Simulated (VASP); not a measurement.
# YPt3 (Pm-3m) in VASP: further runs

The runs below take YPt3 through single point, relaxation of cell and atoms, with PBE+D3(BJ).

Everything below comes from runs of VASP 6.6.1. Logs are shortened: lines on timing, memory, paths and dates and some standing lists are left out, and cuts for length are marked.

## Step 1: Starting point

Symmetry: Pm-3m, No. 221, cubic system. Conventional cell: a = 4.122 Å, b = 4.122 Å, c = 4.122 Å, α = 90.00°, β = 90.00°, γ = 90.00°. Y (site symmetry m-3m) is surrounded by 12 Pt at 2.91 Å. Pt (site symmetry 4/mmm) is surrounded by 4 Y at 2.91 Å and 8 Pt at 2.91 Å.

## Step 2: Single point, PBE+D3(BJ) (relaxed again under DFT PBE+D3(BJ), scalar-relativistic, plane waves, PAW)

Input file INCAR:

```
  PREC = Accurate
  ENCUT = 520
  EDIFF = 1E-6
  ISMEAR = 0
  SIGMA = 0.1
  LREAL = False
  LASPH = True
  NELM = 100
  ALGO = Normal
  ISIF = 2
  LWAVE = False
  LCHARG = False
  GGA = PE
  IVDW = 12
  NBANDS = 28
```

Input file KPOINTS:

```
Automatic mesh
0
Gamma
  10 10 10
```

Input file POSCAR:

```
YPt3
1.0
    4.0722554379      0.0000000000      0.0000000000
    0.0000000000      4.0722554379      0.0000000000
    0.0000000000      0.0000000000      4.0722554379
Y Pt
1 3
Direct
    0.0000000000      0.0000000000      0.0000000000
    0.0000000000      0.5000000000      0.5000000000
    0.5000000000      0.0000000000      0.5000000000
    0.5000000000      0.5000000000      0.0000000000
```

Potentials or basis: VASP PAW PBE potentials, release 64 (Y_sv, Pt).

Started as:

```console
$ cat potpaw_PBE.64/Y_sv/POTCAR potpaw_PBE.64/Pt/POTCAR > POTCAR
$ mpirun -np 1 vasp_std > vasp.out
```

OUTCAR:

```text
PREC = Accurate
   ENCUT = 520
   EDIFF = 1E-6
   ISMEAR = 0
   LREAL = False
   LASPH = True
   NELM = 100
   ISIF = 2
   GGA = PE
   IVDW = 12
 IVDW          = 12

 ion  position               nearest neighbor table
   1  0.000  0.000  0.000-   2 2.88   3 2.88   4 2.88   2 2.88   3 2.88   2 2.88   4 2.88   2 2.88
                             3 2.88   4 2.88   3 2.88   4 2.88
   2  0.000  0.500  0.500-   1 2.88   3 2.88   4 2.88   1 2.88   4 2.88   1 2.88   3 2.88   1 2.88
                             3 2.88   4 2.88   4 2.88   3 2.88
   3  0.500  0.000  0.500-   1 2.88   2 2.88   4 2.88   1 2.88   4 2.88   2 2.88   4 2.88   4 2.88
                             1 2.88   2 2.88   1 2.88   2 2.88
   4  0.500  0.500  0.000-   1 2.88   2 2.88   3 2.88   2 2.88   3 2.88   1 2.88   3 2.88   3 2.88
                             1 2.88   2 2.88   2 2.88   1 2.88

  LATTYP: Found a simple cubic cell.
 ALAT       =     4.0722554379

  Lattice vectors:

 A1 = (   4.0722554379,   0.0000000000,   0.0000000000)
 A2 = (   0.0000000000,   4.0722554379,   0.0000000000)
 A3 = (   0.0000000000,   0.0000000000,   4.0722554379)

Analysis of symmetry for initial positions (statically):
=====================================================================
 Subroutine PRICEL returns:
 Original cell was already a primitive cell.

 Routine SETGRP: Setting up the symmetry group for a
 simple cubic supercell.

 Subroutine GETGRP returns: Found 48 space group operations
 (whereof 48 operations were pure point group operations)
 out of a pool of 48 trial point group operations.

The static configuration has the point symmetry O_h .

Analysis of symmetry for dynamics (positions and initial velocities):
=====================================================================
 Subroutine PRICEL returns:
 Original cell was already a primitive cell.

 Routine SETGRP: Setting up the symmetry group for a
 simple cubic supercell.

 Subroutine GETGRP returns: Found 48 space group operations
 (whereof 48 operations were pure point group operations)
 out of a pool of 48 trial point group operations.

The dynamic configuration has the point symmetry O_h .

 Subroutine INISYM returns: Found 48 space group operations
 (whereof 48 operations are pure point group operations),
 and found     1 'primitive' translations

----------------------------------------------------------------------------------------

                                     Primitive cell

  volume of cell :      67.5313

  direct lattice vectors                    reciprocal lattice vectors
     4.072255438  0.000000000  0.000000000     0.245564163  0.000000000  0.000000000
     0.000000000  4.072255438  0.000000000     0.000000000  0.245564163  0.000000000
     0.000000000  0.000000000  4.072255438     0.000000000  0.000000000  0.245564163

  length of vectors
     4.072255438  4.072255438  4.072255438     0.245564163  0.245564163  0.245564163

  position of ions in fractional coordinates (direct lattice)
     0.000000000  0.000000000  0.000000000
     0.000000000  0.500000000  0.500000000
     0.500000000  0.000000000  0.500000000
     0.500000000  0.500000000  0.000000000

  ion indices of the primitive-cell ions
   primitive index   ion index
                 1           1
                 2           2
                 3           3
                 4           4

----------------------------------------------------------------------------------------

 KPOINTS: Automatic mesh

Automatic generation of k-mesh.
 Grid dimensions read from file:
 generate k-points for:   10   10   10

 Generating k-lattice:

  Cartesian coordinates                     Fractional coordinates (reciprocal lattice)
     0.024556416  0.000000000  0.000000000     0.100000000  0.000000000  0.000000000
     0.000000000  0.024556416  0.000000000     0.000000000  0.100000000  0.000000000
     0.000000000  0.000000000  0.024556416     0.000000000  0.000000000  0.100000000

  Length of vectors
     0.024556416  0.024556416  0.024556416

  Shift w.r.t. Gamma in fractional coordinates (k-lattice)
     0.000000000  0.000000000  0.000000000

 Subroutine IBZKPT returns following result:
 ===========================================

 Found     56 irreducible k-points:

 Following reciprocal coordinates:
            Coordinates               Weight
  0.000000  0.000000  0.000000      1.000000
  0.100000  0.000000  0.000000      6.000000
  0.200000  0.000000  0.000000      6.000000
  0.300000  0.000000  0.000000      6.000000
  0.400000  0.000000  0.000000      6.000000
  0.500000  0.000000  0.000000      3.000000
[... 16 lines left out ...]
  0.200000  0.100000  0.100000     24.000000
  0.300000  0.100000  0.100000     24.000000
 [... further k-points ...]
   k-points           NKPTS =     56   k-points in BZ     NKDIM =     56   number of bands    NBANDS=     28
   number of dos      NEDOS =    301   number of ions     NIONS =      4
   total plane-waves  NPLWV =  27000
   dimension x,y,z NGX =    30 NGY =   30 NGZ =   30
   dimension x,y,z NGXF=    60 NGYF=   60 NGZF=   60
   ions per type =               1   3
   NGX,Y,Z   is equivalent  to a cutoff of  12.25, 12.25, 12.25 a.u.
   NGXF,Y,Z  is equivalent  to a cutoff of  24.49, 24.49, 24.49 a.u.
 SYSTEM =  unknown system
   PREC   = accura    normal or accurate (medium, high low for compatibility)
   ISTART =      0    job   : 0-new  1-cont  2-samecut
   ICHARG =      2    charge: 1-file 2-atom 10-const
   ISPIN  =      1    spin polarized calculation?
   LNONCOLLINEAR =      F non collinear calculations
   LSORBIT =      F    spin-orbit coupling
   LASPH  =      T    aspherical Exc in radial PAW
   ENCUT  =  520.0 eV  38.22 Ry    6.18 a.u.   7.57  7.57  7.57*2*pi/ulx,y,z
   NELM   =    100;   NELMIN=  2; NELMDL= -5     # of ELM steps
   EDIFF  = 0.1E-05   stopping-criterion for ELM
   LREAL  =      F    real-space projection
   EDIFFG = 0.1E-04   stopping-criterion for IOM
   NSW    =      0    number of steps for IOM
   IBRION =     -1    ionic relax: 0-MD 1-quasi-New 2-CG
   NFREE  =      0    steps in history (QN), initial steepest desc. (CG)
   ISIF   =      2    stress and relaxation
   ISYM   =      2    0-nonsym 1-usesym 2-fastsym
   POTIM  = 0.5000    time-step for ionic-motion
   TEBEG  =    0.0;   TEEND  =   0.0 temperature during run
   PSTRESS=    0.0 pullay stress
   NELECT =      41.0000    total number of electrons
   NUPDOWN=      -1.0000    fix difference up-down
   EMIN   =  10.00;   EMAX   =-10.00  energy-range for DOS
   EFERMI =   0.00;   METHOD = LEGACY
   ISMEAR =     0;   SIGMA  =   0.10  broadening in eV -4-tet -1-fermi 0-gaus
   EFERMI_NEDOS =   21; number of points for ismear=-14 and -15
   IALGO  =     38    algorithm
   IMIX   =      4    mixing-type and parameters
     AMIX     =   0.40;   BMIX     =  1.00
     AMIX_MAG =   1.60;   BMIX_MAG =  1.00
  volume/ion in A,a.u.               =      16.88       113.93
  Fermi-wavevector in a.u.,A,eV,Ry     =   1.386227  2.619590 26.145310  1.921626
  Thomas-Fermi vector in A             =   2.510563
   LORBIT       =      0    0 simple, 1 ext, 2 COOP (PROOUT), +10 PAW based schemes
   GGA     = PE    functional components
   LHFCALC =     F    Hartree Fock is set to
   AEXX    =    0.0000 exact exchange contribution
   IVDW    =    12    specifies the selected vdW correction
   LEPSILON=     F    determine dielectric tensor
   LRPA    =     F    only Hartree local field effects (RPA)
 non-spin polarized calculation
 Gauss-broadening in eV      SIGMA  =   0.10
  energy-cutoff  :      520.00
  volume of cell :       67.53
 maximum number of plane-waves:      1856
   NGX = 15   NGY = 15   NGZ = 15

 number of electron      40.9999986 magnetization

 Free energy of the ion-electron system (eV)
  ---------------------------------------------------
  ext. energy  EPLUGINS =         0.00000000
  ---------------------------------------------------
  free energy    TOTEN  =       -28.65010156 eV

  energy without entropy =      -28.63485122  energy(sigma->0) =      -28.64247639

 E-fermi :   8.7210     XC(G=0): -12.6905

 val. band max:        8.7034556814   @ k =   0.5000   0.5000   0.5000
 cond. band min:       8.7233198630   @ k =   0.4000   0.4000   0.4000
 fundamental gap:      0.0198641816
 Fermi energy:         8.7210220907

 k-point     1 :       0.0000    0.0000    0.0000
  band No.  band energies     occupation
      1     -32.5917      2.00000
      2     -12.6898      2.00000
      3     -12.6898      2.00000
      4     -12.6898      2.00000
      5       0.3714      2.00000
      6       2.9838      2.00000
[... 20 lines left out ...]
     27      15.4520      0.00000
     28      15.4520      0.00000

 k-point     2 :       0.1000    0.0000    0.0000
  band No.  band energies     occupation
      1     -32.5908      2.00000
      2     -12.7084      2.00000
      3     -12.6922      2.00000
      4     -12.6922      2.00000
      5       0.5051      2.00000
      6       3.0559      2.00000
[... 20 lines left out ...]
     27      15.3732      0.00000
     28      15.4167      0.00000

 k-point     3 :       0.2000    0.0000    0.0000
  band No.  band energies     occupation
      1     -32.5884      2.00000
      2     -12.7566      2.00000
      3     -12.6985      2.00000
      4     -12.6985      2.00000
      5       0.8928      2.00000
      6       3.2396      2.00000
[... 20 lines left out ...]
     27      15.5485      0.00000
     28      15.5485      0.00000

 k-point     4 :       0.3000    0.0000    0.0000
  band No.  band energies     occupation
      1     -32.5855      2.00000
      2     -12.8151      2.00000
      3     -12.7063      2.00000
      4     -12.7063      2.00000
      5       1.4905      2.00000
      6       3.4517      2.00000
[... 578 lines left out ...]
     27      15.1095      0.00000
     28      15.8526      0.00000

 k-point    23 :       0.2000    0.1000    0.1000
  band No.  band energies     occupation
      1     -32.5870      2.00000
      2     -12.7616      2.00000
      3     -12.7169      2.00000
      4     -12.7096      2.00000
      5       1.1277      2.00000
      6       3.3965      2.00000
[... 20 lines left out ...]
     27      15.6344      0.00000
     28      16.0735      0.00000

 k-point    24 :       0.3000    0.1000    0.1000
  band No.  band energies     occupation
      1     -32.5843      2.00000
      2     -12.8126      2.00000
      3     -12.7251      2.00000
      4     -12.7150      2.00000
      5       1.6929      2.00000
      6       3.6029      2.00000
[... 20 lines left out ...]
     27      15.7401      0.00000
     28      16.4308      0.00000

 [... further k-points ...]

------------------------ aborting loop because EDIFF is reached ----------------------------------------

 Edisp (eV)   -2.74421

 E8    (eV) :    -1.3081

  FORCE on cell =-STRESS in cart. coord.  units (eV):
  Direction    XX          YY          ZZ          XY          YZ          ZX
  --------------------------------------------------------------------------------------
  -------------------------------------------------------------------------------------
  Total      -0.12897    -0.12897    -0.12897    -0.00000    -0.00000     0.00000
  in kB      -3.05984    -3.05984    -3.05984    -0.00000    -0.00000     0.00000
  external pressure =       -3.06 kB  Pullay stress =        0.00 kB

 VOLUME and BASIS-vectors are now :
 -----------------------------------------------------------------------------
  energy-cutoff  :      520.00
  volume of cell :       67.53
      direct lattice vectors                 reciprocal lattice vectors
     4.072255438  0.000000000  0.000000000     0.245564163  0.000000000  0.000000000
     0.000000000  4.072255438  0.000000000     0.000000000  0.245564163  0.000000000
     0.000000000  0.000000000  4.072255438     0.000000000  0.000000000  0.245564163

 POSITION                                       TOTAL-FORCE (eV/Angst)
 -----------------------------------------------------------------------------------
      0.00000      0.00000      0.00000         0.000000      0.000000      0.000000
      0.00000      2.03613      2.03613         0.000000      0.000000      0.000000
      2.03613      0.00000      2.03613         0.000000      0.000000      0.000000
      2.03613      2.03613      0.00000         0.000000      0.000000      0.000000
 -----------------------------------------------------------------------------------
    total drift:                                0.000000      0.000000     -0.000000

  FREE ENERGIE OF THE ION-ELECTRON SYSTEM (eV)
  ---------------------------------------------------
  free  energy   TOTEN  =       -31.3943145540 eV

  energy  without entropy=      -31.3790642087  energy(sigma->0) =      -31.38668938
```

Wall time 47 s (1 thread of Intel Xeon Platinum 8559C (Emerald Rapids), shared host); peak memory 0.25 GiB.

Results:

```yaml
Free_energy: -31.3943 eV
Pressure: -0.3 GPa
Band_gap_on_the_k_mesh: none (metal or under the smearing width)
Dispersion_energy_per_atom: -0.686 eV
```

Levels at points of the mesh, in eV from the Fermi level:
```
           k point  band 16  band 17  band 18  band 19  band 20  band 21  band 22  band 23  band 24  band 25
(0.00, 0.00, 0.00)    -0.98    -0.09     0.39     0.39     0.39     2.90     2.90     2.90     4.06     4.06
(0.50, 0.00, 0.00)    -2.10    -1.89    -1.80    -1.80    -0.78     0.39     2.29     2.29     3.47     4.38
(0.50, 0.50, 0.00)    -2.30    -2.14    -2.14    -1.64    -1.47    -1.03     1.84     1.84     3.27     3.27
(0.50, 0.50, 0.50)    -2.09    -0.18    -0.02    -0.02    -0.02     1.36     1.36     1.36     2.72     2.72
```

Caveat: pairwise dispersion overbinds metals, which lowers pressure and volume. Spin-orbit coupling is left out, which matters for the levels of Pt.

(Continued in part 2 of 2.)
